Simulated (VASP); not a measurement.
# CdTe (zinc blende): computed properties

Computed with LDA (Ceperley-Alder, Perdew-Zunger), VASP's LDA PAW potentials (set 64) (plane waves; VASP).

For CdTe, the space group is F-43m (216), the cell is a = 6.406 Å, b = 6.406 Å, c = 6.406 Å, α = 90.00°, β = 90.00°, γ = 90.00° and the volume per atom is 32.86 Å³/atom. The band gap (over mesh and band path) is 0.66 eV and the smallest direct gap (over mesh and band path) comes out as 0.66 eV. The band-edge character without spin-orbit coupling is direct, Γ to Γ and the band gap with spin-orbit coupling comes out as 0.38 eV. The density is 6.07 g/cm³. The optical Γ-point spectrum, without LO–TO splitting, is 151 (×3) cm⁻¹; in this polar crystal the longitudinal mode lies higher.

```xyz
2
Lattice="0.0000 3.2029 3.2029 3.2029 0.0000 3.2029 3.2029 3.2029 0.0000" Properties=species:S:1:pos:R:3 pbc="T T T"
Cd     6.4057     6.4057     6.4057
Te     1.6014     1.6014     1.6014
```

Measured: gap 1.63 eV (computed value off by -0.97 eV), as given by Anna Miglio et al., npj Computational Materials (2020), arXiv:2011.12765 [zero-point renormalisation of 16 meV (experimental, the table's column) added back]; a 6.480 Å (computed value off by -1.1 %), as given by M J Lucero et al., Journal of Physics Condensed Matter (2012), arXiv:1111.4515. The calculation is for a static lattice, while the measured a holds thermal and zero-point effects, which are part of the difference.  Unless said otherwise, spin-orbit coupling is left out, though it shifts the bands of the heavy elements here.

The compound is CdTe in the zinc blende structure. It was relaxed first. Symmetry was kept, so distortions that lower it aren't found.
